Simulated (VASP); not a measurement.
# MnCl2 (R-3m) in VASP: single point with r2SCAN+U

Aim: the single point of MnCl2 with r2SCAN+U.

Everything below comes from runs of VASP 6.6.1. Logs are shortened: lines on timing, memory, paths and dates and some standing lists are left out, and cuts for length are marked.

### Step 1. The cell of the first run

Symmetry: R-3m, No. 166, trigonal system. The conventional cell has a = 3.686 Å, b = 3.686 Å, c = 17.470 Å, α = 90.00°, β = 90.00°, γ = 120.00°. Mn (site symmetry -3m) has 6 Cl at 2.58 Å within 3.4 Å. Within 3.4 Å of Cl (site symmetry 3m) lie 3 Mn at 2.58 Å.

### Step 2. Single point, r2SCAN+U, collinear spin, ferromagnetic start

Input file POSCAR:

```
MnCl2
1.0
    1.8430003400      1.0640567400      5.8233308300
   -1.8430003400      1.0640567400      5.8233308300
    0.0000000000     -2.1281134900      5.8233308300
Mn Cl
1 2
Direct
    0.0000000000      0.0000000000      0.0000000000
    0.2500000000      0.2500000000      0.2500000000
    0.7500000000      0.7500000000      0.7500000000
```

Input file INCAR.step1:

```
PREC     = Accurate       # precision mode
ENCUT    = 750            # plane-wave cutoff, eV
ISMEAR   = 0              # smearing method
SIGMA    = 0.05           # smearing width, eV
LREAL    = F              # projectors in reciprocal space
LASPH    = T              # aspherical terms in the spheres
NELM     = 200            # most SCF steps
ISPIN    = 2              # spin polarisation
MAGMOM   = 5 0 0          # initial moments
LMAXMIX  = 4              # l up to which the mixer works
LDAU     = T              # DFT+U
LDAUTYPE = 2            
LDAUL    = 2 -1           # shell
LDAUU    = 2.5 0          # U, eV
LDAUJ    = 0 0          
NBANDS   = 26             # bands
GGA      = PE             # functional
ALGO     = Normal         # electronic algorithm
EDIFF    = 1E-5           # SCF threshold, eV
LWAVE    = T              # write WAVECAR
LCHARG   = F              # write CHGCAR
GGA_COMPAT= F
```

Input file INCAR.step2:

```
PREC     = Accurate       # precision mode
ENCUT    = 750            # plane-wave cutoff, eV
EDIFF    = 1E-6           # SCF threshold, eV
ISMEAR   = 0              # smearing method
SIGMA    = 0.05           # smearing width, eV
LREAL    = F              # projectors in reciprocal space
LASPH    = T              # aspherical terms in the spheres
NELM     = 200            # most SCF steps
ALGO     = Normal         # electronic algorithm
ISIF     = 2              # what is computed and relaxed
LWAVE    = F              # write WAVECAR
LCHARG   = F              # write CHGCAR
ISPIN    = 2              # spin polarisation
MAGMOM   = 5 0 0          # initial moments
LORBIT   = 11             # projections on sites
LMAXMIX  = 4              # l up to which the mixer works
LDAU     = T              # DFT+U
LDAUTYPE = 2            
LDAUL    = 2 -1           # shell
LDAUU    = 2.5 0          # U, eV
LDAUJ    = 0 0          
LDAUPRINT= 1            
METAGGA  = R2SCAN         # meta-GGA
LMIXTAU  = T            
NBANDS   = 26             # bands
ISTART   = 1            
GGA_COMPAT= F
```

Input file KPOINTS:

```
Automatic mesh
0
Gamma
  6 6 6
```

Potentials or basis: VASP PAW PBE potentials, release 64 (Mn_sv, Cl).

On the command line:

```console
> cat potpaw_PBE.64/Mn_sv/POTCAR potpaw_PBE.64/Cl/POTCAR > POTCAR
> cp INCAR.step1 INCAR
> mpirun -np 1 vasp_std > vasp.out
> cp INCAR.step2 INCAR
> mpirun -np 1 vasp_std > vasp.out
```

OUTCAR:

```text
PREC = Accurate
   ENCUT = 750
   EDIFF = 1E-6
   ISMEAR = 0
   LREAL = F
   LASPH = T
   NELM = 200
   ISIF = 2
   ISPIN = 2
   LORBIT = 11
   METAGGA = R2SCAN
   ISTART = 1

 ion  position               nearest neighbor table
   1  0.000  0.000  0.000-   3 2.58   3 2.58   2 2.58   2 2.58   3 2.58   2 2.58
   2  0.250  0.250  0.250-   1 2.58   1 2.58   1 2.58
   3  0.750  0.750  0.750-   1 2.58   1 2.58   1 2.58

  LATTYP: Found a trigonal (rhomboedric) cell.
 ALAT       =     6.2000039480
 COS(alpha) =     0.8232754459

  Lattice vectors:

 A1 = (   1.8430003400,   1.0640567400,   5.8233308300)
 A2 = (  -1.8430003400,   1.0640567400,   5.8233308300)
 A3 = (   0.0000000000,  -2.1281134900,   5.8233308300)

Analysis of symmetry for initial positions (statically):
=====================================================================
 Subroutine PRICEL returns:
 Original cell was already a primitive cell.

 Routine SETGRP: Setting up the symmetry group for a
 trigonal (rhombohedral) supercell.

 Subroutine GETGRP returns: Found 12 space group operations
 (whereof 12 operations were pure point group operations)
 out of a pool of 12 trial point group operations.

The static configuration has the point symmetry D_3d.

Analysis of symmetry for dynamics (positions and initial velocities):
=====================================================================
 Subroutine PRICEL returns:
 Original cell was already a primitive cell.

 Routine SETGRP: Setting up the symmetry group for a
 trigonal (rhombohedral) supercell.

 Subroutine GETGRP returns: Found 12 space group operations
 (whereof 12 operations were pure point group operations)
 out of a pool of 12 trial point group operations.

The dynamic configuration has the point symmetry D_3d.

Analysis of structural, dynamic, and magnetic symmetry:
=====================================================================
 Subroutine PRICEL returns:
 Original cell was already a primitive cell.

 Routine SETGRP: Setting up the symmetry group for a
 trigonal (rhombohedral) supercell.

 Subroutine GETGRP returns: Found 12 space group operations
 (whereof 12 operations were pure point group operations)
 out of a pool of 12 trial point group operations.

The overall configuration has the point symmetry D_3d.

 Subroutine INISYM returns: Found 12 space group operations
 (whereof 12 operations are pure point group operations),
 and found     1 'primitive' translations

----------------------------------------------------------------------------------------

                                     Primitive cell

  volume of cell :      68.5193

  direct lattice vectors                    reciprocal lattice vectors
     1.843000340  1.064056740  5.823330830     0.271296749  0.156633251  0.057241009
    -1.843000340  1.064056740  5.823330830    -0.271296749  0.156633251  0.057241009
     0.000000000 -2.128113490  5.823330830     0.000000000 -0.313266501  0.057241009

  length of vectors
     6.200003948  6.200003948  6.200003950     0.318453190  0.318453190  0.318453190

  position of ions in fractional coordinates (direct lattice)
     0.000000000  0.000000000  0.000000000
     0.250000000  0.250000000  0.250000000
     0.750000000  0.750000000  0.750000000

  ion indices of the primitive-cell ions
   primitive index   ion index
                 1           1
                 2           2
                 3           3

----------------------------------------------------------------------------------------

 KPOINTS: Automatic mesh

Automatic generation of k-mesh.
 Grid dimensions read from file:
 generate k-points for:    6    6    6

[... 69 lines left out ...]
   ISIF   =      2    stress and relaxation
   ISYM   =      2    0-nonsym 1-usesym 2-fastsym
   POTIM  = 0.5000    time-step for ionic-motion
   TEBEG  =    0.0;   TEEND  =   0.0 temperature during run
   PSTRESS=    0.0 pullay stress
   NELECT =      29.0000    total number of electrons
   NUPDOWN=      -1.0000    fix difference up-down
   EMIN   =  10.00;   EMAX   =-10.00  energy-range for DOS
   EFERMI =   0.00;   METHOD = LEGACY
   ISMEAR =     0;   SIGMA  =   0.05  broadening in eV -4-tet -1-fermi 0-gaus
   EFERMI_NEDOS =   21; number of points for ismear=-14 and -15
   IALGO  =     38    algorithm
   IMIX   =      4    mixing-type and parameters
     AMIX     =   0.40;   BMIX     =  1.00
     AMIX_MAG =   1.60;   BMIX_MAG =  1.00
  volume/ion in A,a.u.               =      22.84       154.13
  Fermi-wavevector in a.u.,A,eV,Ry     =   1.229145  2.322748 20.555654  1.510798
  Thomas-Fermi vector in A             =   2.364044
   LORBIT       =     11    0 simple, 1 ext, 2 COOP (PROOUT), +10 PAW based schemes
 LDA+U is selected, type is set to LDAUTYPE =  2
   angular momentum for each species LDAUL =     2   -1
   U (eV)           for each species LDAUU =   2.5  0.0
   J (eV)           for each species LDAUJ =   0.0  0.0
   METAGGA = R2SCAN    functional components
   LHFCALC =     F    Hartree Fock is set to
   AEXX    =    0.0000 exact exchange contribution
   IVDW    =     0    specifies the selected vdW correction
   LEPSILON=     F    determine dielectric tensor
   LRPA    =     F    only Hartree local field effects (RPA)
 spin polarized calculation
 Gauss-broadening in eV      SIGMA  =   0.05
  energy-cutoff  :      750.00
  volume of cell :       68.52
 maximum number of plane-waves:      3212
   NGX = 27   NGY = 27   NGZ = 27

atom =   1  type =  1  l = 2

 onsite density matrix

spin component  1

  0.9179 -0.0000  0.0000  0.0110  0.0000
 -0.0000  0.9257 -0.0000 -0.0000  0.0110
  0.0000 -0.0000  0.9116  0.0000  0.0000
  0.0110 -0.0000  0.0000  0.9257 -0.0000
  0.0000  0.0110  0.0000 -0.0000  0.9179

spin component  2

  0.0221  0.0000 -0.0000  0.0189 -0.0000
  0.0000  0.0327  0.0000  0.0000  0.0189
 -0.0000  0.0000  0.0075 -0.0000  0.0000
  0.0189  0.0000 -0.0000  0.0327  0.0000
 -0.0000  0.0189  0.0000  0.0000  0.0221

 occupancies and eigenvectors

  o =  0.0075  v =  0.0000  0.0000  0.0000  0.0000  0.0000 -0.0000  0.0000  1.0000  0.0000 -0.0000      0.0000  0.0000  0.0000  0.0000  0.0000  0.0000  0.0000  0.0000  0.0000  0.0000
  o =  0.0078  v =  0.0000  0.0000  0.0000  0.0000  0.0000 -0.0000  0.6040 -0.0000  0.0000 -0.7970      0.0000  0.0000  0.0000  0.0000  0.0000  0.0000  0.0000  0.0000  0.0000  0.0000
  o =  0.0078  v =  0.0000  0.0000  0.0000  0.0000  0.0000 -0.7970 -0.0000  0.0000  0.6040  0.0000      0.0000  0.0000  0.0000  0.0000  0.0000  0.0000  0.0000  0.0000  0.0000  0.0000
  o =  0.0471  v =  0.0000  0.0000  0.0000  0.0000  0.0000 -0.6040  0.0000  0.0000 -0.7970  0.0000      0.0000  0.0000  0.0000  0.0000  0.0000  0.0000  0.0000  0.0000  0.0000  0.0000
  o =  0.0471  v =  0.0000  0.0000  0.0000  0.0000  0.0000  0.0000  0.7970  0.0000  0.0000  0.6040      0.0000  0.0000  0.0000  0.0000  0.0000  0.0000  0.0000  0.0000  0.0000  0.0000
  o =  0.9101  v =  0.0000 -0.5765 -0.0000 -0.0000  0.8171  0.0000  0.0000  0.0000  0.0000  0.0000      0.0000  0.0000  0.0000  0.0000  0.0000  0.0000  0.0000  0.0000  0.0000  0.0000
  o =  0.9101  v =  0.8171  0.0000  0.0000 -0.5765 -0.0000  0.0000  0.0000  0.0000  0.0000  0.0000      0.0000  0.0000  0.0000  0.0000  0.0000  0.0000  0.0000  0.0000  0.0000  0.0000
  o =  0.9116  v = -0.0000 -0.0000  1.0000  0.0000  0.0000  0.0000  0.0000  0.0000  0.0000  0.0000      0.0000  0.0000  0.0000  0.0000  0.0000  0.0000  0.0000  0.0000  0.0000  0.0000
  o =  0.9335  v = -0.5765 -0.0000 -0.0000 -0.8171 -0.0000  0.0000  0.0000  0.0000  0.0000  0.0000      0.0000  0.0000  0.0000  0.0000  0.0000  0.0000  0.0000  0.0000  0.0000  0.0000
  o =  0.9335  v = -0.0000  0.8171  0.0000 -0.0000  0.5765  0.0000  0.0000  0.0000  0.0000  0.0000      0.0000  0.0000  0.0000  0.0000  0.0000  0.0000  0.0000  0.0000  0.0000  0.0000

 number of electron      29.0000004 magnetization       5.0000002

 Free energy of the ion-electron system (eV)
  ---------------------------------------------------
  ext. energy  EPLUGINS =         0.00000000
  ---------------------------------------------------
  free energy    TOTEN  =       -31.08098555 eV

  energy without entropy =      -31.08098555  energy(sigma->0) =      -31.08098555

 E-fermi :   2.1864     XC(G=0):  -9.4936

 val. band max:        1.9520384239   @ k =   0.5000   0.5000   0.5000
 cond. band min:       6.0200432288   @ k =   0.5000   0.5000   0.0000
 fundamental gap:      4.0680048049
 Fermi energy:         2.1864396518

 spin component 1

 k-point     1 :       0.0000    0.0000    0.0000
  band No.  band energies     occupation
      1     -81.8996      1.00000
      2     -49.4013      1.00000
      3     -49.4013      1.00000
      4     -49.3987      1.00000
      5     -13.3074      1.00000
      6     -12.5341      1.00000
[... 1385 lines left out ...]
     25      16.9049      0.00000
     26      18.0644      0.00000

 [... further k-points ...]

------------------------ aborting loop because EDIFF is reached ----------------------------------------

  FORCE on cell =-STRESS in cart. coord.  units (eV):
  Direction    XX          YY          ZZ          XY          YZ          ZX
  --------------------------------------------------------------------------------------
  -------------------------------------------------------------------------------------
  Total       -0.2385626     -0.2385626     -0.7199066     -0.0000000      0.0000000      0.0000000
  in kB       -5.5782774     -5.5782774    -16.8334757     -0.0000000      0.0000000      0.0000000
  external PRESSURE =      -9.3300102 kB  Pullay stress =       0.0000000 kB

 VOLUME and BASIS-vectors are now :
 -----------------------------------------------------------------------------
  energy-cutoff  :      750.00
  volume of cell :       68.52
      direct lattice vectors                 reciprocal lattice vectors
     1.843000340  1.064056740  5.823330830     0.271296749  0.156633251  0.057241009
    -1.843000340  1.064056740  5.823330830    -0.271296749  0.156633251  0.057241009
     0.000000000 -2.128113490  5.823330830     0.000000000 -0.313266501  0.057241009

 POSITION                                       TOTAL-FORCE (eV/Angst)
 -----------------------------------------------------------------------------------
      0.00000      0.00000      0.00000         0.000000     -0.000000      0.000000
      0.00000     -0.00000      4.36750         0.000000     -0.000000      0.485789
      0.00000     -0.00000     13.10249         0.000000      0.000000     -0.485789
 -----------------------------------------------------------------------------------
    total drift:                                0.000000      0.000000      0.000000

  FREE ENERGIE OF THE ION-ELECTRON SYSTEM (eV)
  ---------------------------------------------------
  free  energy   TOTEN  =       -31.0809855487 eV

  energy  without entropy=      -31.0809855487  energy(sigma->0) =      -31.08098555

 total charge

# of ion       s       p       d       tot
------------------------------------------
    1        2.098   6.009   4.696  12.803
    2        1.607   3.571   0.000   5.178
    3        1.607   3.571   0.000   5.178
--------------------------------------------------
tot          5.311  13.152   4.696  23.159

 magnetization (x)

# of ion       s       p       d       tot
------------------------------------------
    1        0.024   0.013   4.465   4.502
    2        0.008   0.053   0.000   0.061
    3        0.008   0.053   0.000   0.061
--------------------------------------------------
tot          0.040   0.119   4.465   4.624
```

It took 21 min on 1 thread of Intel Xeon Platinum 8488C (Sapphire Rapids), shared host; peak memory 0.71 GiB.

What came out:

| Quantity | Value |
| --- | --- |
| Free energy | -31.0810 eV |
| Pressure | -0.9 GPa |
| Largest force | 0.486 eV/Å |
| Band gap on the k mesh | 4.07 eV (least direct gap 4.10 eV) |
| Net moment | 5.00 μB per cell |
| Site moments | Mn +4.50; Cl +0.06 μB |
| Valence electrons inside the program's atomic spheres | Mn 12.80; Cl 5.18 |

Forces on the atoms (eV/Å):
```
Mn   0.000  0.000  0.000
Cl   0.000  0.000  0.486
Cl   0.000  0.000 -0.486
```

Stress tensor (GPa, compression positive):
```
-0.56  0.00  0.00
 0.00 -0.56  0.00
 0.00  0.00 -1.68
```

Levels at points of the mesh, in eV from the valence-band top:
Spin up:
```
           k point  band 14  band 15  band 16  band 17  band 18  band 19  band 20  band 21
(0.00, 0.00, 0.00)    -1.22    -0.98    -0.11    -0.11     4.52     6.54     9.82     9.82
(0.50, 0.00, 0.00)    -2.17    -2.08    -0.55    -0.29     6.31     7.64     9.33     9.77
(0.50, 0.50, 0.00)    -2.25    -2.04    -0.06    -0.03     5.50     6.78     8.76    10.02
(0.50, 0.50, 0.50)    -1.36    -1.36     0.00     0.00     5.75     6.68    10.20    10.20
```
Spin down:
```csv
k point,band 9,band 10,band 11,band 12,band 13,band 14,band 15,band 16
"(0.00, 0.00, 0.00)",-1.92,-1.11,-1.11,-0.86,4.82,4.82,5.02,5.62
"(0.50, 0.00, 0.00)",-2.31,-2.25,-2.01,-1.93,4.31,5.53,5.58,5.88
"(0.50, 0.50, 0.00)",-2.15,-1.89,-1.78,-1.57,4.07,5.55,5.58,5.97
"(0.50, 0.50, 0.50)",-1.81,-1.81,-1.24,-1.24,4.84,4.84,4.84,5.70
```

Eigenvalues of the final occupation matrices:
```
    site  spin  trace               eigenvalues
site 1 d     1   4.60  0.91 0.91 0.91 0.93 0.93
site 1 d     2   0.12  0.01 0.01 0.01 0.05 0.05
```

Caveat: the PAW data sets were made with another functional, which shifts forces and pressure a little; a cell with one magnetic atom can't hold antiferromagnetic order, which such compounds often take.
